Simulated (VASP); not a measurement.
# Cu3Pt (Pm-3m) in VASP: single point with r2SCAN

Aim: the single point of Cu3Pt with r2SCAN.

All numbers are computed with VASP 6.6.1; they aren't measurements. Logs are shortened: lines on timing, memory, paths and dates and some standing lists are left out, and cuts for length are marked.

### 1 The cell of the first run

Symmetry: Pm-3m, No. 221, cubic system. Conventional cell: a = 3.710 Å, b = 3.710 Å, c = 3.710 Å, α = 90.00°, β = 90.00°, γ = 90.00°. Within 3.5 Å of Cu (site symmetry 4/mmm) lie 8 Cu at 2.62 Å and 4 Pt at 2.62 Å. Pt (site symmetry m-3m) has 12 Cu at 2.62 Å within 3.5 Å.

### 2 Single point, r2SCAN

POSCAR

```
Cu3Pt
1.0
    3.7100000000      0.0000000000      0.0000000000
    0.0000000000      3.7100000000      0.0000000000
    0.0000000000      0.0000000000      3.7100000000
Cu Pt
3 1
Direct
    0.0000000000      0.5000000000      0.5000000000
    0.5000000000      0.0000000000      0.5000000000
    0.5000000000      0.5000000000      0.0000000000
    0.0000000000      0.0000000000      0.0000000000
```

INCAR.step1

```
SYSTEM = Cu3Pt
ALGO = Normal
EDIFF = 1E-4
ENCUT = 520
GGA = PE
ISMEAR = -1
LASPH = .TRUE.
LCHARG = .FALSE.
LREAL = .FALSE.
LWAVE = .TRUE.
NBANDS = 30
NELM = 60
PREC = Accurate
SIGMA = 0.1
```

INCAR.step2

```
SYSTEM = Cu3Pt
ALGO = Normal
EDIFF = 1E-7
ENCUT = 520
ISIF = 2
ISMEAR = -1
ISTART = 1
LASPH = .TRUE.
LCHARG = .TRUE.
LELF = .TRUE.
LMIXTAU = .TRUE.
LREAL = .FALSE.
LVHAR = .TRUE.
LWAVE = .FALSE.
METAGGA = R2SCAN
NBANDS = 30
NELM = 60
PREC = Accurate
SIGMA = 0.1
```

KPOINTS

```
k-points
0
G
  7 7 7
  0 0 0
```

Potentials or basis: VASP PAW PBE potentials, release 64 (Cu, Pt).

Run with:

```
cat potpaw_PBE.64/Cu/POTCAR potpaw_PBE.64/Pt/POTCAR > POTCAR
cp INCAR.step1 INCAR
mpirun -np 1 vasp_std > vasp.out
cp INCAR.step2 INCAR
mpirun -np 1 vasp_std > vasp.out
```

OUTCAR:

```text
SYSTEM = Cu3Pt
   EDIFF = 1E-7
   ENCUT = 520
   ISIF = 2
   ISMEAR = -1
   ISTART = 1
   LASPH = .TRUE.
   LREAL = .FALSE.
   METAGGA = R2SCAN
   NELM = 60
   PREC = Accurate

 ion  position               nearest neighbor table
   1  0.000  0.500  0.500-   2 2.62   3 2.62   4 2.62   3 2.62   4 2.62   2 2.62   4 2.62   4 2.62
                             2 2.62   3 2.62   3 2.62   2 2.62
   2  0.500  0.000  0.500-   1 2.62   3 2.62   4 2.62   3 2.62   4 2.62   1 2.62   3 2.62   3 2.62
                             1 2.62   4 2.62   4 2.62   1 2.62
   3  0.500  0.500  0.000-   1 2.62   2 2.62   4 2.62   1 2.62   2 2.62   2 2.62   4 2.62   2 2.62
                             1 2.62   4 2.62   1 2.62   4 2.62
   4  0.000  0.000  0.000-   1 2.62   2 2.62   3 2.62   1 2.62   2 2.62   1 2.62   3 2.62   1 2.62
                             2 2.62   3 2.62   2 2.62   3 2.62

  LATTYP: Found a simple cubic cell.
 ALAT       =     3.7100000000

  Lattice vectors:

 A1 = (   3.7100000000,   0.0000000000,   0.0000000000)
 A2 = (   0.0000000000,   3.7100000000,   0.0000000000)
 A3 = (   0.0000000000,   0.0000000000,   3.7100000000)

Analysis of symmetry for initial positions (statically):
=====================================================================
 Subroutine PRICEL returns:
 Original cell was already a primitive cell.

 Routine SETGRP: Setting up the symmetry group for a
 simple cubic supercell.

 Subroutine GETGRP returns: Found 48 space group operations
 (whereof 48 operations were pure point group operations)
 out of a pool of 48 trial point group operations.

The static configuration has the point symmetry O_h .

Analysis of symmetry for dynamics (positions and initial velocities):
=====================================================================
 Subroutine PRICEL returns:
 Original cell was already a primitive cell.

 Routine SETGRP: Setting up the symmetry group for a
 simple cubic supercell.

 Subroutine GETGRP returns: Found 48 space group operations
 (whereof 48 operations were pure point group operations)
 out of a pool of 48 trial point group operations.

The dynamic configuration has the point symmetry O_h .

 Subroutine INISYM returns: Found 48 space group operations
 (whereof 48 operations are pure point group operations),
 and found     1 'primitive' translations

----------------------------------------------------------------------------------------

                                     Primitive cell

  volume of cell :      51.0648
[... 88 lines left out ...]
   EDIFF  = 0.1E-06   stopping-criterion for ELM
   LREAL  =      F    real-space projection
   EDIFFG = 0.1E-05   stopping-criterion for IOM
   NSW    =      0    number of steps for IOM
   IBRION =     -1    ionic relax: 0-MD 1-quasi-New 2-CG
   NFREE  =      0    steps in history (QN), initial steepest desc. (CG)
   ISIF   =      2    stress and relaxation
   ISYM   =      2    0-nonsym 1-usesym 2-fastsym
   POTIM  = 0.5000    time-step for ionic-motion
   TEBEG  =    0.0;   TEEND  =   0.0 temperature during run
   PSTRESS=    0.0 pullay stress
   NELECT =      43.0000    total number of electrons
   NUPDOWN=      -1.0000    fix difference up-down
   EMIN   =  10.00;   EMAX   =-10.00  energy-range for DOS
   EFERMI =   0.00;   METHOD = LEGACY
   ISMEAR =    -1;   SIGMA  =   0.10  broadening in eV -4-tet -1-fermi 0-gaus
   EFERMI_NEDOS =   21; number of points for ismear=-14 and -15
   IALGO  =     38    algorithm
   IMIX   =      4    mixing-type and parameters
     AMIX     =   0.40;   BMIX     =  1.00
     AMIX_MAG =   1.60;   BMIX_MAG =  1.00
  volume/ion in A,a.u.               =      12.77        86.15
  Fermi-wavevector in a.u.,A,eV,Ry     =   1.545932  2.921388 32.516645  2.389906
  Thomas-Fermi vector in A             =   2.651240
   LORBIT       =      0    0 simple, 1 ext, 2 COOP (PROOUT), +10 PAW based schemes
   METAGGA = R2SCAN    functional components
   LHFCALC =     F    Hartree Fock is set to
   AEXX    =    0.0000 exact exchange contribution
   IVDW    =     0    specifies the selected vdW correction
   LEPSILON=     F    determine dielectric tensor
   LRPA    =     F    only Hartree local field effects (RPA)
 non-spin polarized calculation
  energy-cutoff  :      520.00
  volume of cell :       51.06
 maximum number of plane-waves:      1388
 NGX is ok and might be reduce to    28
   NGX = 13   NGY = 13   NGZ = 13

 number of electron      43.0000102 magnetization

 Free energy of the ion-electron system (eV)
  ---------------------------------------------------
  ext. energy  EPLUGINS =         0.00000000
  ---------------------------------------------------
  free energy    TOTEN  =       -84.63535846 eV

  energy without entropy =      -84.58142301  energy(sigma->0) =      -84.60839074

 E-fermi :   8.0261     XC(G=0): -13.8809

 val. band max:        8.0248838929   @ k =   0.4286   0.2857   0.2857
 cond. band min:       8.0696453630   @ k =   0.4286   0.4286   0.1429
 fundamental gap:      0.0447614702
 Fermi energy:         8.0260892646

 k-point     1 :       0.0000    0.0000    0.0000
  band No.  band energies     occupation
      1      -1.4601      2.00000
      2       2.4072      2.00000
      3       2.4072      2.00000
      4       3.2789      2.00000
      5       3.2789      2.00000
      6       3.2789      2.00000
[... 649 lines left out ...]
     29      26.9088      0.00000
     30      26.9088      0.00000

------------------------ aborting loop because EDIFF is reached ----------------------------------------

  FORCE on cell =-STRESS in cart. coord.  units (eV):
  Direction    XX          YY          ZZ          XY          YZ          ZX
  --------------------------------------------------------------------------------------
  -------------------------------------------------------------------------------------
  Total       -0.8986051     -0.8986051     -0.8986051     -0.0000000      0.0000000     -0.0000000
  in kB      -28.1940661    -28.1940661    -28.1940661     -0.0000000      0.0000000     -0.0000000
  external PRESSURE =     -28.1940661 kB  Pullay stress =       0.0000000 kB

 VOLUME and BASIS-vectors are now :
 -----------------------------------------------------------------------------
  energy-cutoff  :      520.00
  volume of cell :       51.06
      direct lattice vectors                 reciprocal lattice vectors
     3.710000000  0.000000000  0.000000000     0.269541779  0.000000000  0.000000000
     0.000000000  3.710000000  0.000000000     0.000000000  0.269541779  0.000000000
     0.000000000  0.000000000  3.710000000     0.000000000  0.000000000  0.269541779

 POSITION                                       TOTAL-FORCE (eV/Angst)
 -----------------------------------------------------------------------------------
      0.00000      1.85500      1.85500         0.000000      0.000000      0.000000
      1.85500      0.00000      1.85500         0.000000      0.000000      0.000000
      1.85500      1.85500      0.00000         0.000000      0.000000      0.000000
      0.00000      0.00000      0.00000         0.000000      0.000000      0.000000
 -----------------------------------------------------------------------------------
    total drift:                                0.000000      0.000000      0.000000

  FREE ENERGIE OF THE ION-ELECTRON SYSTEM (eV)
  ---------------------------------------------------
  free  energy   TOTEN  =       -84.6353584608 eV

  energy  without entropy=      -84.5814230138  energy(sigma->0) =      -84.60839074
```

OUTCAR.step1:

```text
SYSTEM = Cu3Pt
   EDIFF = 1E-4
   ENCUT = 520
   GGA = PE
   ISMEAR = -1
   LASPH = .TRUE.
[... 885 lines left out ...]
      1.85500      0.00000      1.85500         0.000000      0.000000      0.000000
      1.85500      1.85500      0.00000         0.000000      0.000000      0.000000
      0.00000      0.00000      0.00000         0.000000      0.000000      0.000000
 -----------------------------------------------------------------------------------
    total drift:                                0.000000      0.000000      0.000000

  FREE ENERGIE OF THE ION-ELECTRON SYSTEM (eV)
  ---------------------------------------------------
  free  energy   TOTEN  =       -17.8492447584 eV

  energy  without entropy=      -17.7908602404  energy(sigma->0) =      -17.82005250
```

Wall time 5.1 min (1 thread of AMD EPYC 7R13, shared host); peak memory 0.15 GiB.

Results:

```yaml
Free_energy: -84.6354 eV
Pressure: -2.8 GPa
Band_gap_on_the_k_mesh: zero (an odd number of electrons rules out a gap without spin polarisation)
```

Caveat: the PAW data sets were made with another functional, which shifts forces and pressure a little; spin-orbit coupling is left out, which moves the levels of the heavy elements.
